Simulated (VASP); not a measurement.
# Au, RPA pressure from two volumes: which settings are enough?

Au, Fm-3m (no. 225), 1 atom in the cell. PBE, RPA total energies; PAW potentials Au_GW (PBE set). VASP 6.6.1.

Wanted: pressure from correlation alone within 0.3 GPa.

Long-wave limit: left out; k mesh of the exchange step: 8 × 8 × 8; Volumes (share of the given one): 0.97, 1.03.

## k mesh of the correlation step

| k mesh of the correlation step | Pressure from correlation alone (GPa) | Time (s) |
|---|---|---|
| 2x2x2 | -23.44 | 124 |
| 3x3x3 | -5.58 | 126 |
| 4x4x4 | -19.77 | 144 |
| 6x6x6 | -17.84 | 242 |
| 8x8x8 (reference) | -17.10 | 544 |

Chosen: 8x8x8; the next looser run is off by more than the tolerance, so convergence isn't shown beyond this value.

## The input

INCAR.step1:
```
  ALGO = Normal
  EDIFF = 1E-8
  ENCUT = 250
  GGA = PE
  ISMEAR = 0
  KPAR = 4
  LASPH = True
  LCHARG = False
  LREAL = False
  LWAVE = True
  PREC = Accurate
  SIGMA = 0.1
```

INCAR.step2, as INCAR.step1 but for:
```
- ALGO = Normal
- LWAVE = True
+ AEXX = 1.0
+ AGGAC = 0.0
+ ALDAC = 0.0
+ ALGO = Eigenval
+ LHFCALC = True
+ LWAVE = False
+ NELM = 1
+ PRECFOCK = Fast
```

INCAR.step3:
```
  ALGO = ACFDT
  EDIFF = 1E-8
  ENCUT = 250
  GGA = PE
  ISMEAR = 0
  LASPH = True
  LCHARG = False
  LREAL = False
  LWAVE = False
  NOMEGA = 16
  PREC = Accurate
  PRECFOCK = Fast
  SIGMA = 0.1
```

KPOINTS.step1:
```
k-points
0
Gamma
  8 8 8
```

KPOINTS.step3:
```
Automatic mesh
0
Gamma
  8 8 8
  0 0 0
```

POSCAR.step1:
```
Au
1.0
    0.0000000000      2.0144430390      2.0144430390
    2.0144430390      0.0000000000      2.0144430390
    2.0144430390      2.0144430390      0.0000000000
Au
1
Direct
    0.0000000000      0.0000000000      0.0000000000
```

POSCAR.step4:
```
Au
1.0
    0.0000000000      2.0551498253      2.0551498253
    2.0551498253      0.0000000000      2.0551498253
    2.0551498253      2.0551498253      0.0000000000
Au
1
Direct
    0.0000000000      0.0000000000      0.0000000000
```

Commands (each step's output is kept before the next begins):
```
cat potpaw_PBE.64/Au_GW/POTCAR > POTCAR
cp INCAR.step1 INCAR
cp KPOINTS.step1 KPOINTS
cp POSCAR.step1 POSCAR
mpirun -np 4 vasp_std > vasp.out
cp INCAR.step2 INCAR
mpirun -np 4 vasp_std > vasp.out
rm WAVECAR CHG
cp INCAR.step3 INCAR
cp KPOINTS.step3 KPOINTS
mpirun -np 4 vasp_std > vasp.out
rm WAVECAR CHG
cp INCAR.step1 INCAR
cp KPOINTS.step1 KPOINTS
cp POSCAR.step4 POSCAR
mpirun -np 4 vasp_std > vasp.out
cp INCAR.step2 INCAR
mpirun -np 4 vasp_std > vasp.out
rm WAVECAR CHG
cp INCAR.step3 INCAR
cp KPOINTS.step3 KPOINTS
mpirun -np 4 vasp_std > vasp.out
```

The chosen input took VASP 6.6.1 544 s on 4 cores (Intel Xeon Platinum 8259CL @ 2.50GHz (Skylake/Cascade Lake)), a shared host.
